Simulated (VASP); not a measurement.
# Ta4Au3 in VASP: notebook

Runs on Ta4Au3. Level: PBE. Tasks: relaxation of the atoms.

All numbers are computed with VASP 6.6.1; they aren't measurements. Logs are shortened: lines on timing, memory, paths and dates and some standing lists are left out, and cuts for length are marked.

### Step 1. Starting point

The cell holds a slab with vacuum, 7 atoms: a = 2.914 Å, b = 2.914 Å, c = 27.296 Å, α = 90.00°, β = 90.00°, γ = 90.00°.

### Step 2. Relaxation of the atoms, PBE

File INCAR:

```
PREC = Accurate
ENCUT = 600
EDIFF = 1E-7
ISMEAR = -1
SIGMA = 0.05
LREAL = False
LASPH = True
NELM = 60
ALGO = Normal
ISIF = 2
LWAVE = False
LCHARG = False
LDIPOL = True
IDIPOL = 3
DIPOL = 0.5 0.5 0.500
GGA = PE
IBRION = 2
NSW = 40
EDIFFG = -0.01
```

File KPOINTS:

```
regular mesh
0
Gamma
  7 7 1
```

File POSCAR:

```
Ta4Au3
1.0
    2.9136429400      0.0000000000      0.0000000000
    0.0000000000      2.9136429400      0.0000000000
    0.0000000000      0.0000000000     27.2959694400
Ta Au
4 3
Selective dynamics
Direct
    0.5000000000      0.5000000000      0.2747658410  F F F
    0.5000000000      0.5000000000      0.4249219470  F F F
    0.5000000000      0.5000000000      0.5750780530  T T T
    0.5000000000      0.5000000000      0.7252341590  T T T
    0.0000000000      0.0000000000      0.3498438940  F F F
    0.0000000000      0.0000000000      0.5000000000  T T T
    0.0000000000      0.0000000000      0.6501561060  T T T
```

Potentials or basis: VASP PAW PBE potentials, release 64 (Ta, Au).

The run is started by

```
cat potpaw_PBE.64/Ta/POTCAR potpaw_PBE.64/Au/POTCAR > POTCAR
mpirun -np 1 vasp_std > vasp.out
```

OUTCAR:

```text
PREC = Accurate
   ENCUT = 600
   EDIFF = 1E-7
   ISMEAR = -1
   LREAL = False
   LASPH = True
   NELM = 60
   ISIF = 2
   GGA = PE
   IBRION = 2
   NSW = 40
   EDIFFG = -0.01

 ion  position               nearest neighbor table
   1  0.500  0.500  0.275-   5 2.91   5 2.91   5 2.91   5 2.91
   2  0.500  0.500  0.425-   5 2.91   6 2.91   5 2.91   6 2.91   5 2.91   6 2.91   5 2.91   6 2.91

   3  0.500  0.500  0.575-   6 2.91   7 2.91   6 2.91   7 2.91   6 2.91   7 2.91   6 2.91   7 2.91

   4  0.500  0.500  0.725-   7 2.91   7 2.91   7 2.91   7 2.91
   5  0.000  0.000  0.350-   2 2.91   2 2.91   2 2.91   2 2.91   1 2.91   1 2.91   1 2.91   1 2.91

   6  0.000  0.000  0.500-   2 2.91   3 2.91   2 2.91   3 2.91   2 2.91   3 2.91   2 2.91   3 2.91

   7  0.000  0.000  0.650-   3 2.91   3 2.91   3 2.91   3 2.91   4 2.91   4 2.91   4 2.91   4 2.91

  LATTYP: Found a simple tetragonal cell.
 ALAT       =     2.9136429400
 C/A-ratio  =     9.3683303006

  Lattice vectors:

 A1 = (   2.9136429400,   0.0000000000,   0.0000000000)
 A2 = (   0.0000000000,   2.9136429400,   0.0000000000)
 A3 = (   0.0000000000,   0.0000000000,  27.2959694400)

Analysis of symmetry for initial positions (statically):
=====================================================================
 Subroutine PRICEL returns:
 Original cell was already a primitive cell.

 Routine SETGRP: Setting up the symmetry group for a
 simple tetragonal supercell.

 Subroutine GETGRP returns: Found 16 space group operations
 (whereof 16 operations were pure point group operations)
 out of a pool of 16 trial point group operations.

The static configuration has the point symmetry D_4h.

Analysis of symmetry for dynamics (positions and initial velocities):
=====================================================================
 Subroutine PRICEL returns:
 Original cell was already a primitive cell.

 Routine SETGRP: Setting up the symmetry group for a
 simple tetragonal supercell.

 Subroutine GETGRP returns: Found 16 space group operations
 (whereof 16 operations were pure point group operations)
 out of a pool of 16 trial point group operations.

The dynamic configuration has the point symmetry D_4h.

Analysis of constrained symmetry for selective dynamics:
[... 131 lines left out ...]
   GGA     = PE    functional components
   LHFCALC =     F    Hartree Fock is set to
   AEXX    =    0.0000 exact exchange contribution
   IVDW    =     0    specifies the selected vdW correction
   LEPSILON=     F    determine dielectric tensor
   LRPA    =     F    only Hartree local field effects (RPA)
 conjugate gradient relaxation of ions
 non-spin polarized calculation
  energy-cutoff  :      600.00
  volume of cell :      231.72
 maximum number of plane-waves:      7782
 NGX is ok and might be reduce to    24
   NGX = 11   NGY = 11   NGZ =109

--------------------------------------- Ionic step        1  -------------------------------------------

 number of electron      52.9999998 magnetization

 Free energy of the ion-electron system (eV)
  ---------------------------------------------------
  ext. energy  EPLUGINS =         0.00000000
  ---------------------------------------------------
  free energy    TOTEN  =       -53.88982866 eV

  energy without entropy =      -53.82030799  energy(sigma->0) =      -53.85506833

------------------------ aborting loop because EDIFF is reached ----------------------------------------

  FORCE on cell =-STRESS in cart. coord.  units (eV):
  Direction    XX          YY          ZZ          XY          YZ          ZX
  --------------------------------------------------------------------------------------
  -------------------------------------------------------------------------------------
  Total       -5.0422778     -5.0422778      0.3359977      0.0000000      0.0000000      0.0000000
  in kB      -34.8631139    -34.8631139      2.3231416      0.0000000      0.0000000      0.0000000
  external PRESSURE =     -22.4676954 kB  Pullay stress =       0.0000000 kB
[... 104 lines left out ...]
  FREE ENERGIE OF THE ION-ELECTRON SYSTEM (eV)
  ---------------------------------------------------
  free  energy   TOTEN  =       -53.8905557547 eV

  energy  without entropy=      -53.8211620904  energy(sigma->0) =      -53.85585892

 dipolmoment           0.000000      0.000000     -0.000013 electrons x Angstroem

[... ionic steps 4 to 11 ...]

--------------------------------------- Ionic step       12  -------------------------------------------

 number of electron      52.9999998 magnetization

------------------------ aborting loop because EDIFF is reached ----------------------------------------
[... 77 lines left out ...]
--------------------------------------- Ionic step       14  -------------------------------------------

 number of electron      52.9999998 magnetization

 dipolmoment           0.000000      0.000000      0.000189 electrons x Angstroem

 Free energy of the ion-electron system (eV)
  ---------------------------------------------------
  ext. energy  EPLUGINS =         0.00000000
  ---------------------------------------------------
  free energy    TOTEN  =       -53.89129345 eV

  energy without entropy =      -53.82125114  energy(sigma->0) =      -53.85627229

 E-fermi :   2.0069     XC(G=0):  -7.4958

 val. band max:        1.9889139289   @ k =   0.1429   0.0000   0.0000
 cond. band min:       2.0190085434   @ k =   0.1429   0.0000   0.0000
 fundamental gap:      0.0300946145
 Fermi energy:         2.0069492569

 k-point     1 :       0.0000    0.0000    0.0000
  band No.  band energies     occupation
      1      -7.3357      2.00000
      2      -6.7947      2.00000
      3      -5.9896      2.00000
      4      -4.6809      2.00000
      5      -4.5676      2.00000
      6      -4.5163      2.00000
[... 329 lines left out ...]
     30       4.2554      0.00000
     31       4.3746      0.00000

------------------------ aborting loop because EDIFF is reached ----------------------------------------

 vacuum level on the upper side and lower side of the slab       (xc-potential included)        -0.138        -0.128

  FORCE on cell =-STRESS in cart. coord.  units (eV):
  Direction    XX          YY          ZZ          XY          YZ          ZX
  --------------------------------------------------------------------------------------
  -------------------------------------------------------------------------------------
  Total       -5.2223721     -5.2223721     -0.0081194      0.0000000      0.0000000      0.0000000
  in kB      -36.1083142    -36.1083142     -0.0561387      0.0000000      0.0000000      0.0000000
  external PRESSURE =     -24.0909224 kB  Pullay stress =       0.0000000 kB
[... 22 lines left out ...]
  FREE ENERGIE OF THE ION-ELECTRON SYSTEM (eV)
  ---------------------------------------------------
  free  energy   TOTEN  =       -53.8912934511 eV

  energy  without entropy=      -53.8212511363  energy(sigma->0) =      -53.85627229

 reached required accuracy - stopping structural energy minimisation

 vacuum level on the upper side and lower side of the slab         6.715         6.724
```

OSZICAR:

```text
N       E                     dE             d eps       ncg     rms          rms(c)
DAV:   1     0.318712329426E+03    0.31871E+03   -0.24080E+04   620   0.159E+03
DAV:   2    -0.326719416686E+02   -0.35138E+03   -0.33912E+03   781   0.282E+02
DAV:   3    -0.572401702225E+02   -0.24568E+02   -0.23684E+02   841   0.655E+01
[... 175 lines left out ...]
DAV:   6    -0.538913084215E+02   -0.74278E-05   -0.28503E-04   826   0.503E-02    0.202E-02
DAV:   7    -0.538912942612E+02    0.14160E-04   -0.15107E-04   826   0.252E-02    0.641E-03
DAV:   8    -0.538912940970E+02    0.16417E-06   -0.16616E-05   893   0.130E-02    0.511E-03
DAV:   9    -0.538912934274E+02    0.66958E-06   -0.33561E-06   740   0.686E-03    0.211E-03
DAV:  10    -0.538912934511E+02   -0.23658E-07   -0.13744E-07   485   0.185E-03
  14 F= -.53891293E+02 E0= -.53856272E+02  d E =-.124135E-03
```

Run time: 10 min. Hardware: 1 thread of Intel Xeon 6975P-C (Granite Rapids), shared host; peak memory 0.41 GiB.

Results:

* Free energy: -53.8913 eV
* Energy gained by relaxing: 0.2 meV/atom
* Ionic steps: 14
* Band gap on the k mesh: none (metal or under the smearing width)

The path:
```tsv
step	energy change (eV)	largest force (eV/Å)	pressure (GPa)
1	0.0000	0.1095	-2.25
2	-0.0005	0.1090	-2.23
3	-0.0007	0.1086	-2.22
4	-0.0007	0.1087	-2.21
5	-0.0008	0.1084	-2.22
6	-0.0010	0.1073	-2.24
7	-0.0009	0.1052	-2.29
8	-0.0010	0.1069	-2.26
9	-0.0011	0.1058	-2.27
10	-0.0013	0.1031	-2.31
11	-0.0013	0.0977	-2.38
12	-0.0013	0.1002	-2.35
13	-0.0014	0.1011	-2.37
14	-0.0015	0.1030	-2.41
```

Final structure:
```cif
data_structure
_symmetry_space_group_name_H-M 'P 1'
_symmetry_Int_Tables_number 1
_cell_length_a 2.9136
_cell_length_b 2.9136
_cell_length_c 27.2960
_cell_angle_alpha 90.000
_cell_angle_beta 90.000
_cell_angle_gamma 90.000
_cell_volume 231.72
loop_
_atom_site_label
_atom_site_type_symbol
_atom_site_fract_x
_atom_site_fract_y
_atom_site_fract_z
_atom_site_occupancy
Ta1 Ta 0.50000 0.50000 0.27477 1
Ta2 Ta 0.50000 0.50000 0.42492 1
Ta3 Ta 0.50000 0.50000 0.57584 1
Ta4 Ta 0.50000 0.50000 0.72599 1
Au1 Au 0.00000 0.00000 0.34984 1
Au2 Au 0.00000 0.00000 0.50043 1
Au3 Au 0.00000 0.00000 0.65138 1
```

Levels at points of the mesh, in eV from the Fermi level:
```
           k point  band 24  band 25  band 26  band 27  band 28  band 29  band 30  band 31
(0.00, 0.00, 0.00)    -1.67    -1.51    -0.81    -0.18    -0.16     0.54     1.07     1.51
```

Spin-orbit coupling is left out, which matters for the levels of Au, Ta.

(Continued in part 2 of 2.)
